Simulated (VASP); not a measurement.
# Ti2O3 (Tistarite) with r2SCAN: from relaxation to properties, part 6 of 6

Aim: relax Ti2O3 (Tistarite), then compute properties on the relaxed cell. Left out of this account: 1 further run (core levels: core levels are not valid at this level). The start is a cell from a database of measured crystal structures.

VASP 6.6.1; r2SCAN, no spin polarisation; plane waves and PAW (Ti_sv, O).

Still holding for the runs below: This run has no spin polarisation, although Ti can carry a moment. The k-mesh is coarse for a metal.

So far. Step 12 (Volume scan with r2SCAN (run 6)): The pressure falls from -4.61 to -8.69 GPa. Step 12 (Volume scan with r2SCAN (run 6)): The run ends at a pressure of -8.69 GPa, with forces up to 0.11 eV/Å.

The database entry behind the starting cell differs from later determinations by our own check (about 0.2 % off), so it need not match the best structure at ambient conditions.

### 13. Volume scan with r2SCAN (run 7)

A prediction first. A parabola through the 6 pressures of evenly scaled cells so far, P = -0.09 -239.7 t +526 t² GPa with t = ln(V/V₁) and V₁ the volume at scale 1, gives -12.27 GPa at t = +0.0583.

INCAR

```
SYSTEM = Ti2O3
PREC = Accurate
ENCUT = 520
EDIFF = 1E-06
NELM = 100
ISMEAR = 0
SIGMA = 0.05
LREAL = .FALSE.
ALGO = Normal
METAGGA = R2SCAN
LASPH = .TRUE.
NBANDS = 52
LORBIT = 11
LWAVE = .FALSE.
LCHARG = .FALSE.
KPAR = 8
ISIF = 2
```

POSCAR

```
Ti2O3
1.0
    2.6040704481      1.5034607742      4.6831115463
   -2.6040704481      1.5034607742      4.6831115463
    0.0000000000     -3.0069215484      4.6831115463
Ti O
4 6
Direct
    0.3442398145      0.3442398145      0.3442398145
    0.1557601855      0.1557601855      0.1557601855
    0.6557601855      0.6557601855      0.6557601855
    0.8442398145      0.8442398145      0.8442398145
    0.5645639169      0.9354360831      0.2500000000
    0.2500000000      0.5645639169      0.9354360831
    0.9354360831      0.2500000000      0.5645639169
    0.4354360831      0.0645639169      0.7500000000
    0.7500000000      0.4354360831      0.0645639169
    0.0645639169      0.7500000000      0.4354360831
```

KPOINTS

```
Automatic mesh
0
Gamma
5 5 5
0 0 0
```

Potentials, in the order of the species: Ti_sv and O (PBE family, release 64).

On the command line:

```console
> mpirun -np 8 vasp_std
```

What it wrote:

```text
[... set-up lines as in an earlier step ...]
 entering main loop
       N       E                     dE             d eps       ncg     rms          rms(c)
DAV:   1     0.131584620295E+04    0.13158E+04   -0.42975E+04  2000   0.201E+03
DAV:   2     0.105461642025E+03   -0.12104E+04   -0.11674E+04  1980   0.623E+02
DAV:   3    -0.143185929702E+03   -0.24865E+03   -0.24334E+03  2632   0.247E+02
DAV:   4    -0.164355748506E+03   -0.21170E+02   -0.20790E+02  3072   0.735E+01
[...]
DAV:  14    -0.119148959953E+03    0.75570E-06   -0.48201E-05  2760   0.375E-02    0.822E-03
DAV:  15    -0.119148962065E+03   -0.21125E-05   -0.14894E-06  1520   0.897E-03    0.407E-03
DAV:  16    -0.119148961288E+03    0.77776E-06   -0.14531E-06  1276   0.659E-03
   1 F= -.11914896E+03 E0= -.11914746E+03  d E =-.300164E-02
```

The job ended after 61 s (8 MPI ranks of Intel Xeon 6975P-C (Granite Rapids), shared host; peak memory 2.6 GiB).

From OUTCAR (step 13):

```text
  Total       -8.5112548     -8.5112548     -8.4531579      0.0000000      0.0000000      0.0000000
  in kB     -123.9577236   -123.9577236   -123.1116016      0.0000000      0.0000000      0.0000000
  external PRESSURE =    -123.6756829 kB  Pullay stress =       0.0000000 kB

 POSITION                                       TOTAL-FORCE (eV/Angst)
 -----------------------------------------------------------------------------------
      0.00000      0.00000      4.83634        -0.000000     -0.000000     -0.154016
      0.00000      0.00000      2.18833        -0.000000     -0.000000      0.154016
      0.00000      0.00000      9.21299        -0.000000     -0.000000      0.154016
      0.00000      0.00000     11.86101        -0.000000     -0.000000     -0.154016
     -0.96578      1.50346      8.19545        -0.165123     -0.000000      0.000000
     -0.81915     -1.58812      8.19545         0.082562     -0.143001      0.000000
      1.78492      0.08466      8.19545         0.082562      0.143001      0.000000
      0.96578     -1.50346      5.85389         0.165123     -0.000000      0.000000
      0.81915      1.58812      5.85389        -0.082562      0.143001      0.000000
     -1.78492     -0.08466      5.85389        -0.082562     -0.143001      0.000000
 -----------------------------------------------------------------------------------
    total drift:                                0.000000     -0.000000      0.000000

  FREE ENERGIE OF THE ION-ELECTRON SYSTEM (eV)
  ---------------------------------------------------
  free  energy   TOTEN  =      -119.1489612876 eV

  energy  without entropy=     -119.1459596512  energy(sigma->0) =     -119.14746047

[... 1 part as in an earlier step ...]

[... 2 further parts left out ...]
[key lines of the parts left out:]
E-fermi :   8.2211
```

The pressure falls from -8.69 to -12.37 GPa. The parabola predicted -12.27 GPa, +0.10 GPa off.

### 14. Side by side

Times are for 8 MPI ranks of Intel Xeon 6975P-C (Granite Rapids), shared host. The runs compared:

| no. | volume scale | energy above the lowest point (meV/atom) | pressure (GPa) | time | memory (GiB) |
| --- | --- | --- | --- | --- | --- |
| 1 | 0.94 | 31.92 | 16.77 | 48 s | 2.5 |
| 2 | 0.96 | 13.9 | 10.56 | 46 s | 2.5 |
| 3 | 0.98 | 3.5 | 4.964 | 46 s | 2.5 |
| 4 | 1 | 0 | -0.07626 | 60 s | 2.7 |
| 5 | 1.02 | 2.71 | -4.611 | 61 s | 2.6 |
| 6 | 1.04 | 10.99 | -8.693 | 59 s | 2.6 |
| 7 | 1.06 | 24.31 | -12.37 | 61 s | 2.6 |

### 15. Fit for r2SCAN

This step: Birch-Murnaghan fit, r2SCAN; plane waves and PAW (VASP 6.6.1).

This step runs nothing: it gathers the runs above.

Numbers from this step:

| Quantity | Value |
| --- | --- |
| pressure derivative of the bulk modulus | 4.226 |
| r.m.s. error of the fit | 4.60e-6 eV/atom |
| minimum inside the sampled range | yes |
| bulk modulus | 238.1 GPa |
| equilibrium volume of the fit | 10.39 Å³/atom |

The energy above the fitted minimum by volume:

| volume (Å³/atom) | energy above the fitted minimum (eV/atom) |
| --- | --- |
| 9.756 | 0.0319 |
| 9.963 | 0.0139 |
| 10.171 | 0.00350 |
| 10.378 | 5.0e-7 |
| 10.586 | 0.00271 |
| 10.793 | 0.0110 |
| 11.001 | 0.0243 |

The fitted volume lies +0.09 % from the relaxed one. The atoms bear forces along the scan, since they were held; freeing them would lower the modulus.

### 16. Self-consistent run (r2SCAN), changed input

This step: r2SCAN, no spin polarisation; plane waves and PAW (Ti_sv, O) (VASP 6.6.1).

This run is made with a changed input; what comes of it follows.

Changes to INCAR since step 13:

```diff
@@ -4,3 +4,3 @@
 EDIFF = 1E-06
-NELM = 100
+NELM = 58
 ISMEAR = 0
@@ -11,3 +11,3 @@
 LASPH = .TRUE.
-NBANDS = 52
+NBANDS = 41
 LORBIT = 11
```

Changes to POSCAR since step 13:

```diff
@@ -2,5 +2,5 @@
 1.0
-    2.6040704481      1.5034607742      4.6831115463
-   -2.6040704481      1.5034607742      4.6831115463
-    0.0000000000     -3.0069215484      4.6831115463
+    2.5539796978      1.4745408660      4.5930292787
+   -2.5539796978      1.4745408660      4.5930292787
+    0.0000000000     -2.9490817321      4.5930292787
 Ti O
```

KPOINTS is that of step 13.

On the command line:

```console
> mpirun -np 8 vasp_std
```

What it wrote:

```text
[banner, memory and clock lines left out]
running    8 mpi-ranks, on    1 nodes
[...]
|                                                                             |
|           W    W    AA    RRRRR   N    N  II  N    N   GGGG   !!!           |
|           W    W   A  A   R    R  NN   N  II  NN   N  G    G  !!!           |
|           W    W  A    A  R    R  N N  N  II  N N  N  G       !!!           |
|           W WW W  AAAAAA  RRRRR   N  N N  II  N  N N  G  GGG   !            |
|           WW  WW  A    A  R   R   N   NN  II  N   NN  G    G                |
|           W    W  A    A  R    R  N    N  II  N    N   GGGG   !!!           |
|                                                                             |
|     For optimal performance we recommend to set                             |
|       NCORE = 2 up to number-of-cores-per-socket                            |
|     NCORE specifies how many cores store one orbital (NPAR=cpu/NCORE).      |
|     This setting can greatly improve the performance of VASP for DFT.       |
|     The default, NCORE=1 might be grossly inefficient on modern             |
|     multi-core architectures or massively parallel machines. Do your        |
|     Unfortunately you need to use the default for GW and RPA                |
|     calculations (for HF NCORE is supported but not extensively tested      |
|     yet).                                                                   |
|                                                                             |

|                                                                             |
|               ----> ADVICE to this user running VASP <----                  |
|                                                                             |
|     You enforced a specific xc type in the INCAR file but a different       |
|     [... a line on the potential file left out ...]
|     I HOPE YOU KNOW WHAT YOU ARE DOING!                                     |
|                                                                             |

 LDA part: xc-table for (None), standard interpolation
|                                                                             |
|     EEEEEEE  RRRRRR   RRRRRR   OOOOOOO  RRRRRR      ###     ###     ###     |
|     E        R     R  R     R  O     O  R     R     ###     ###     ###     |
|     E        R     R  R     R  O     O  R     R     ###     ###     ###     |
|     EEEEE    RRRRRR   RRRRRR   O     O  RRRRRR       #       #       #      |
|     E        R   R    R   R    O     O  R   R                               |
|     E        R    R   R    R   O     O  R    R      ###     ###     ###     |
|     EEEEEEE  R     R  R     R  OOOOOOO  R     R     ###     ###     ###     |
|                                                                             |
|     The number of bands is not sufficient to hold all electrons. I am       |
|     sorry, but this calculation does not make sense. If you want to         |
|     calculate only selected states, you need to set either EFERMI or        |
|     EREF. EREF specifies around which energy states are supposed to be      |
|     calculated.                                                             |
|     I found NBANDS = 41, NELECT = 84.                                       |
|                                                                             |
|       ---->  I REFUSE TO CONTINUE WITH THIS SICK JOB ... BYE!!! <----       |
|                                                                             |

1
1
1
1
1
1
1
1
```

The job ended after 5.6 s (8 MPI ranks).

The input was rejected at the start.

VASP's message: “The number of bands is not sufficient to hold all electrons. I am sorry, but this calculation does not make sense. If you want to”. No number of this run is used.

The fault in the input: too few bands (NBANDS = 41). Raise NBANDS over half the electron count, with some empty bands.

### 17. Outcome

```
relaxed volume                            : 10.38 Å³/atom
relaxed conventional cell a, b, c         : 5.108, 5.108, 13.779 Å; angles 90.0, 90.0, 120.0°
space group after relaxing, within 0.02 Å : R-3c (No. 167)
band gap                                  : none, a metal
DOS at the Fermi level                    : 1.55 states/eV/cell
largest field gradient Vzz                : -26.98 V/Å² on O5
bulk modulus from the fit                 : 238 GPa
volume from the fit                       : 10.4 Å³/atom
```

What this shows: With r2SCAN, Ti2O3 (Tistarite) relaxes to 10.38 Å³/atom in space group R-3c (held by the symmetry of the run), comes out as a metal and has a bulk modulus of 238 GPa at fixed shape and positions, an upper bound. Against the listed cell the volume lies -0.6 % (a -0.8 %, c +1.0 %). Band structure (r2SCAN): Of the bands kept, 3 cross the Fermi level on this path. Experiment finds a gap of 0.1 eV (pmc:6637208), which r2SCAN misses altogether here. The k-sampling is coarse for a metal, so the Fermi level, pressures and the shape of the cell carry errors. Magnetism was not tested. No search among competing phases was made, and a listed structure need not be the one stable at ambient conditions. All values are for a static lattice at zero temperature.

[Lines on the potential files, build, host, timing and source positions are cut from VASP's logs without a mark.]

[Logs are printed without paths, hosts, clocks, repeated set-up lines and the standing remarks that a program may print on its own settings, such as how far it seeks lower states.]

[Hosts, paths, dates, database ids (printed as entryN), source tags and the programs' standing remarks are cut or masked in the printed files.]

[A measured line is paired with the nearest computed mode of its activity, which favours agreement.]

[In band tables of VASP the shares of atoms and orbitals are scaled to a sum of 1 inside the atoms' spheres.]
